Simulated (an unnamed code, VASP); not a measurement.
# Cross-check of Li16S7 (V_S) between VASP and the unnamed code

Wanted: the spread between two codes on one cell, functional and k mesh. The cell is taken from a series of runs on this material, whose earlier steps may have relaxed, scaled, displaced or heated it; both programs get it as it stands.

Main program and level: unnamed code; plane waves, with VASP 6.6.1 beside it; r2SCANh with an exact-exchange share of 0.1.

In doubt: a hybrid run on one k-point, which bears on gaps, levels and energies.

## (1) Starting point

The cell holds 23 atoms: 16 Li and 7 S. Its edges and angles: a = 8.048 Å, b = 8.048 Å, c = 8.048 Å, α = 60.0°, β = 60.0°, γ = 60.0°. It derives from Li2S (Li2S (Fm-3m)). Nearest the centre at fractional (0.500, 0.500, 0.500): Li14 at 2.57 Å, Li9 at 2.57 Å, Li12 at 2.57 Å, Li16 at 2.57 Å, Li1 at 2.57 Å, Li5 at 2.57 Å, Li8 at 2.57 Å, Li3 at 2.58 Å.

Structure file:

```cif
data_structure
_symmetry_space_group_name_H-M 'P 1'
_symmetry_Int_Tables_number 1
_cell_length_a 8.0476
_cell_length_b 8.0476
_cell_length_c 8.0476
_cell_angle_alpha 60.000
_cell_angle_beta 60.000
_cell_angle_gamma 60.000
_cell_volume 368.55
loop_
_atom_site_label
_atom_site_type_symbol
_atom_site_fract_x
_atom_site_fract_y
_atom_site_fract_z
_atom_site_occupancy
Li1 Li 0.36870 0.36957 0.37025 1
Li2 Li 0.12331 0.12409 0.12479 1
Li3 Li 0.36880 0.36954 0.89215 1
Li4 Li 0.12316 0.12401 0.62862 1
Li5 Li 0.36903 0.89150 0.37011 1
Li6 Li 0.12330 0.62819 0.12462 1
Li7 Li 0.37133 0.87620 0.87654 1
Li8 Li 0.10823 0.63058 0.63088 1
Li9 Li 0.89076 0.36974 0.36999 1
Li10 Li 0.62735 0.12416 0.12453 1
Li11 Li 0.87554 0.37223 0.87644 1
Li12 Li 0.62979 0.10904 0.63097 1
Li13 Li 0.87510 0.87612 0.37270 1
Li14 Li 0.62971 0.63042 0.10937 1
Li15 Li 0.87519 0.87605 0.87674 1
Li16 Li 0.62972 0.63048 0.63125 1
S17 S 0.99938 0.00026 0.00055 1
S18 S 0.99937 0.00016 0.50059 1
S19 S 0.99936 0.50026 0.00050 1
S20 S 0.99929 0.50019 0.50054 1
S21 S 0.49938 0.00004 0.00064 1
S22 S 0.49939 0.00011 0.50065 1
S23 S 0.49933 0.50003 0.00070 1
```

## (2) the unnamed code: single point, r2SCANh with an exact-exchange share of 0.1

The unnamed code runs on its default PAW (the set named soft_2) files.

A single point takes one fixed geometry, so differences don't come from the geometry; what else differs is listed under the comparison.

Contents of input.yaml:

```yaml
crystal:
  checkpoint: "../q0.relax.run"
  host: checkpoint
basis:
  ecutwfc: 500
  xc_grid: 2
hamiltonian:
  xc: r2scanh
kpoints:
  mp_grid: { grid: [1, 1, 1] }
scf:
  occupations: { method: fermi_dirac, width: 0.01 }
  max_iter: 60
output:
  forces: true
  charged_corrections:
    epsilon: 3.94
    static_epsilon: 7.77
    defect_position: [0.5, 0.5, 0.5]
  eigenvalues: true
  eigenstates: { localisation: true }
  populations: true
checkpoint:
  read: "../q0.relax.run"
  write: "../q0.hyb.run"
  compress: false
  write_wavefunctions: false
  write_every: 100000
```

On the command line:

```
$ dft run input.yaml --threads 4 --pin off --max-ram 9420MiB --backend cpu --events-out ev --progress --plain --runs-dir out
```

Numbers of over 12 decimals in the logs are rounded to 6 here.

What it wrote:

```text
Warning: checkpoint.read: hamiltonian.xc differs: saved r2scan, current r2scanh; the SCF iterates under this deck's functional from the saved state
crystal.checkpoint: the structure is that of <dir>, a `relax` run, at its step 4: its result, under r2scan at a charge of 0 e; 23 atoms read, 0 with a starting moment; this deck's functional is r2scanh; crystal.structure_sha256 for this input is
Engine: dft, aarch64-unknown-linux-gnu
Pseudopotentials: kind: paw
Pseudopotential: Li, paw, valence charge 3, recommended cutoff 500 eV (meta_gga), Li.paw
Pseudopotential: S, paw, valence charge 6, recommended cutoff 500 eV (meta_gga), S.paw
Functional definition: r2SCANh
  parameter a = 0.1
  parameter k0 = 0.174
  parameter k1 = 0.065
  parameter a1 = 4.9479
  exchange = (1 - a)*r2scan_x(k0 = k0, k1 = k1, a1 = a1) + a*exact_x
  correlation = r2scan_c
Crystal: 23 atoms, lattice volume = 368.545 Å³
Basis set: ecut = 500 eV, 9377 PW (Γ), exchange–correlation on 120×120×120 points (8 copies of the dense FFT grid, shifted against one another)
Bands: 68, of which v1, the nominal top of the filled ones, is band 45 counted from 1 (44 counted from 0)
Symmetry: 1 space group operations
Space group: P1 (ITA 1), of the structure as read, at distance tolerance 7.2e-5 Å
k-points: 1
Non-local potential: Li, projectors of the file, l = 0: 3, l = 1: 2, l = 2: 1
Non-local potential: S, projectors of the file, l = 0: 2, l = 1: 2, l = 2: 2
PAW form: soft (Blöchl's): semilocal exchange-correlation on the pseudo side does not see the compensation charge
PAW frozen core: S, regenerated for the run's functional, and the local potential with it (the file was generated under x = pbe(κ = 0.804, μ = 0.219515), c = pbe(β = 0.066725))
PAW one-centre angular grid: Li, 302 points (default); XC on 327 of its mesh's 2665 points in the sphere
PAW one-centre angular grid: S, 302 points (default); XC on 160 Gauss nodes
Initial density: read from a saved state, or passed on in memory by an earlier SCF of this step, an earlier step, the calling program or the single point that the run made first
Initial wavefunctions: pseudopotential atomic-orbital guess
Functional: x = r2scan, c = r2scan; τ floored in thin density (d = 2e-4 eV/Å³), warm-up for x = 0.9 r2scan + 0.1 exact, c = r2scan; τ floored in thin density (d = 2e-4 eV/Å³)
iter 1 solved again at ethr=9.70e-7 eV; its pass at ethr=1.00e-1 eV (dr2=8.73e-4 eV) is discarded
SCF iter   1: F=—  HF=-9651.897003 eV  |F-HF|=—  |Δ(HF+E_count)|=         —  Δρ=7.48e-5  dr2=2.88e-5  dr2_τ=1.83e-6  ethr=9.70e-7  ⟨swp⟩=11.0  Hψ=624  notcnv=0
preconditioner: auto → none  [insulator: Δε(μ)=2.290 eV  Ē_g=10.293 eV  σ=0.010 eV  W_gap=1.00  n_scr=58 (ndim 8)  ℏωp=14.7 eV  f_vac=0.000  D(μ)=0.00/eV (n_scr^D=0)]
iter 2 solved again at ethr=5.08e-10 eV; its pass at ethr=3.20e-8 eV (dr2=4.57e-7 eV) is discarded
SCF iter   2: F=-9651.896992 eV  HF=-9651.896992 eV  |F-HF|=1.12e-7  |Δ(HF+E_count)|=   1.14e-5  Δρ=1.06e-5  dr2=4.04e-7  dr2_τ=1.37e-7  ethr=5.08e-10  ⟨swp⟩=4.0  Hψ=285  notcnv=0
eigensolver tolerance schedule: the retry pair's looser diagonalisation over-reported the residual by 0.13 of it (diagonalisation noise at 0.14 of the residual, at the tolerance the schedule requests for it); recorded, not acted on — ethr = c·dr2/N_el stays at c = 1.0e-1
SCF 1 stopped early in 2 iterations: F = -9651.896992 eV  dr2 = 4.04e-7
  greatest PAW one-centre occupation: 0.999 electrons in one spin orbital (limit 2), on the Li atom at site 12 (counted from 0), in its partial waves of l = 0
Initial density: handed on by an earlier stage of this run
Initial wavefunctions: those handed on with the density
Functional: x = 0.9 r2scan + 0.1 exact, c = r2scan; τ floored in thin density (d = 2e-4 eV/Å³)
Exchange kernel: α = 0.1000, full range, Wigner–Seitz truncation, v(0) = 1781.9935 eV·Å³, q-mesh 1×1×1, nearest image of the exchange supercell L = 8.05 Å, pair-density grid 30×30×30, without the augmentation charges, whose exchange is taken in its separable form (sized by the pseudopotential files, 48×48×48 at the most)
Frozen-core exchange: fock
SCF iter   1: F=—  HF=-9651.417954 eV  |F-HF|=—  |Δ(HF+E_count)|=         —  Δρ=3.69e-4  dr2=2.31e-4  dr2_τ=1.07e-4  ethr=4.48e-9  ⟨swp⟩=13.0  Hψ=430  notcnv=0
preconditioner: auto → none  [insulator: Δε(μ)=2.757 eV  Ē_g=11.080 eV  σ=0.010 eV  W_gap=1.00  n_scr=58 (ndim 8)  ℏωp=14.7 eV  f_vac=0.000  D(μ)=0.00/eV (n_scr^D=0)]
SCF iter   2: F=—  HF=-9651.417923 eV  |F-HF|=—  |Δ(HF+E_count)|=   3.08e-5  Δρ=1.77e-4  dr2=6.77e-5  dr2_τ=4.85e-6  ethr=4.48e-9  ⟨swp⟩=4.0  Hψ=190  notcnv=0
SCF iter   3: F=—  HF=-9651.417923 eV  |F-HF|=—  |Δ(HF+E_count)|=   3.10e-7  Δρ=1.88e-5  dr2=2.84e-5  dr2_τ=1.40e-7  ethr=4.48e-9  ⟨swp⟩=4.0  Hψ=159  notcnv=0
SCF iter   4: F=—  HF=-9651.418438 eV  |F-HF|=—  |Δ(HF+E_count)|=   5.15e-4  Δρ=2.65e-5  dr2=4.70e-6  dr2_τ=3.65e-8  ethr=2.47e-9  ⟨swp⟩=5.0  Hψ=208  notcnv=0
SCF iter   5: F=—  HF=-9651.418436 eV  |F-HF|=—  |Δ(HF+E_count)|=   1.24e-6  Δρ=6.94e-6  dr2=3.13e-7  dr2_τ=8.25e-9  ethr=2.47e-9  ⟨swp⟩=3.0  Hψ=137  notcnv=0
SCF iter   6: F=—  HF=-9651.418436 eV  |F-HF|=—  |Δ(HF+E_count)|=   2.03e-8  Δρ=2.89e-6  dr2=2.48e-7  dr2_τ=2.28e-9  ethr=2.58e-10  ⟨swp⟩=3.0  Hψ=156  notcnv=0
SCF iter   7: F=-9651.418438 eV  HF=-9651.418438 eV  |F-HF|=3.61e-8  |Δ(HF+E_count)|=   1.76e-6  Δρ=3.13e-6  dr2=7.66e-8  dr2_τ=5.32e-10  ethr=6.28e-11  ⟨swp⟩=5.0  Hψ=193  notcnv=0
SCF 2 converged in 7 iterations: F = -9651.418438 eV  dr2 = 7.66e-8
  Residual-converged pass: ⟨swp⟩=2.0  Hψ=113  notcnv=0  max |occ|·‖R‖ = 4.7e-6 eV (tolerance 6.7e-6 eV)  dr2=7.68e-8  dr2_τ=5.56e-10  dr2_onsite=1.49e-9  max |Δocc| = 0.0e0
hybrid outer 1: dexx = +2.013e-4 eV, tail = 2.62e-7 eV
Exchange kernel: α = 0.1000, full range, Wigner–Seitz truncation, v(0) = 1781.9935 eV·Å³, q-mesh 1×1×1, nearest image of the exchange supercell L = 8.05 Å, pair-density grid 30×30×30, without the augmentation charges, whose exchange is taken in its separable form (sized by the pseudopotential files, 48×48×48 at the most)
Frozen-core exchange: fock
SCF iter   1: F=—  HF=-9651.418444 eV  |F-HF|=—  |Δ(HF+E_count)|=         —  Δρ=3.51e-6  dr2=9.84e-8  dr2_τ=9.45e-10  ethr=1.46e-9  ⟨swp⟩=7.0  Hψ=159  notcnv=0
preconditioner: auto → none  [insulator: Δε(μ)=2.759 eV  Ē_g=11.081 eV  σ=0.010 eV  W_gap=1.00  n_scr=58 (ndim 8)  ℏωp=14.7 eV  f_vac=0.000  D(μ)=0.00/eV (n_scr^D=0)]
SCF iter   2: F=-9651.418444 eV  HF=-9651.418444 eV  |F-HF|=4.09e-10  |Δ(HF+E_count)|=   2.63e-8  Δρ=6.58e-7  dr2=1.46e-9  dr2_τ=1.22e-10  ethr=1.05e-10  ⟨swp⟩=3.0  Hψ=126  notcnv=0
SCF 3 converged in 2 iterations: F = -9651.418444 eV  dr2 = 1.46e-9
  Residual-converged pass: ⟨swp⟩=4.0  Hψ=158  notcnv=0  max |occ|·‖R‖ = 1.4e-6 eV (tolerance 1.5e-6 eV)  dr2=1.27e-9  dr2_τ=8.53e-11  dr2_onsite=1.14e-10  max |Δocc| = 0.0e0
hybrid outer 2: dexx = +7.915e-10 eV, tail = 3.40e-9 eV, Δε = 1.08e-4 eV (about 2.19e-5 eV left of the loop's levels), ΔF = 1.43e-4 eV/Å (tail 7.04e-4)
WARN: the filled states extend beyond the cell (their overlap across the Brillouin zone is 0.319, against 0 in a metal and nearly 1 for localised states). With one k-point a hybrid's gap, moments and forces can then be wrong. Use a denser k-mesh, or a larger cell for a defect
hybrid SCF converged: 2 outer / 9 inner (+2 warm-up), last move |dexx| = 7.92e-10 eV, tail = 3.40e-9 eV
Stability not checked: this state was not tested for a lower state beside it, because the functional holds exact exchange (a hybrid, or Hartree-Fock), whose exchange loop this test does not read (fock_operator; see scf.lower_state_search)
Free energy (F): -9651.418444 eV
Frozen-core exchange: fock
Harris-Foulkes:  -9651.418444 eV  (|F-HF|=4.09e-10)
Internal energy: -9651.418444 eV  (E = F + TS)
E sigma→0 (E₀):  -9651.418444 eV
Fermi energy:    4.436521 eV
--- Per-component energies (eV) ---
  E_band       = -1598.001545
  E_kinetic    = 1122.043915
  E_local      = -3112.044446  (includes V_loc(G=0)·N_el)
  E_nonlocal   = -336.102909
  E_hartree    = 985.208016
  E_xc         = -748.673523
  E_vxc        = -831.076701  (∫ρ·V_xc dr)
  E_exx        = -120.548769  (= α·E_x^exact, valence–valence)
  E_paw        = -4570.286776  (= ΣΔE_a)
  E_vpaw       = -209.313881  (= ΣTr[D̂ρ^β])
  E_aug_tail   = -0.001612  (compensation charges beyond the density's cutoff)
  E_vtau       = 39.176324  (kinetic-family band-sum trace: ∫τ·v_τ [+ j·A + Jᵃ·Aᵃ] dr)
  E_ewald      = -2870.100334
  E_core_change = -0.911992  (= ΣΔE_core)
  E_smearing   = -0.000000  (= −TS)
  E_closure    = -0.000012  (closes the sum)
  Σ components = -9651.418444   (vs F -9651.418444, Δ=0.00e0)
--- Forces (eV/Å), atoms counted from 1 ---
  atom   1  Li    -0.00061627     0.00189992     0.00315919
  atom   2  Li    -0.00058598    -0.00076850     0.00020698
  atom   3  S     -0.00076128    -0.00018058    -0.00383994
  atom   4  Li    -0.00097219    -0.00139850     0.00306624
  atom   5  Li     0.00044864     0.00039815     0.00358132
  atom   6  S     -0.00062160    -0.00023917    -0.00024513
  atom   7  Li    -0.00098613     0.00101742    -0.00210167
  atom   8  Li    -0.00092400     0.00094118     0.00072261
  atom   9  S     -0.00124101     0.00207268    -0.00215551
  atom  10  Li    -0.00067178     0.00226102     0.00102265
  atom  11  Li    -0.00013361     0.00018918     0.00087612
  atom  12  S      0.00019843     0.00125716    -0.00075853
  atom  13  Li     0.00242745    -0.00043403    -0.00140932
  atom  14  Li     0.00214336     0.00026650     0.00000035
  atom  15  S      0.00151809    -0.00125879     0.00021997
  atom  16  Li     0.00225524    -0.00101267    -0.00188606
  atom  17  Li    -0.00026888    -0.00095714    -0.00058629
  atom  18  S      0.00048589    -0.00242643    -0.00251079
  atom  19  Li     0.00093586     0.00232804     0.00150877
  atom  20  Li     0.00170190     0.00106887    -0.00001748
  atom  21  S      0.00025879    -0.00174739     0.00009511
  atom  22  Li    -0.00121960    -0.00098050     0.00103721
  atom  23  Li    -0.00289260    -0.00249728    -0.00026432
  max |Σ_I F_I| component: 4.79e-4 eV/Å
--- Band table (eV) ---
  k-point 0: bands = [... 41 lower, 1.0488, 1.0489, 1.0492, 3.0572, 5.8158, 5.9017, 5.9024, 7.5607, ... 19 higher]
--- Löwdin populations: 23 sites ---
  site symbol       q [e]
     0     Li      2.4025
     1     Li      2.3213
     2      S      7.2392
     3     Li      2.4026
     4     Li      2.3212
     5      S      7.2262
     6     Li      2.4028
     7     Li      2.3212
     8      S      7.2262
     9     Li      2.3213
    10     Li      2.4038
    11      S      7.2262
    12     Li      2.4028
    13     Li      2.3212
    14      S      7.2262
    15     Li      2.3213
    16     Li      2.4039
    17      S      7.2262
    18     Li      2.3213
    19     Li      2.4035
    20      S      7.2262
    21     Li      2.3213
    22     Li      2.4033
  spilling = 0.017867 (of n_electrons = 90.000000)
```

Elapsed: 10 s, on 4 threads of Arm Neoverse V1, shared host; peak memory 0.69 GiB.

(Continued in part 2 of 2.)

[Lines on the potential files, build, host, timing and source positions are cut from VASP's logs without a mark.]

[Logs are printed without paths, hosts, clocks, repeated set-up lines and the standing remarks that a program may print on its own settings, such as how far it seeks lower states.]

[Hosts, paths, dates, database ids (printed as entryN), source tags and the programs' standing remarks are cut or masked in the printed files.]

[VASP runs that did not converge can be left out without a line of their own.]
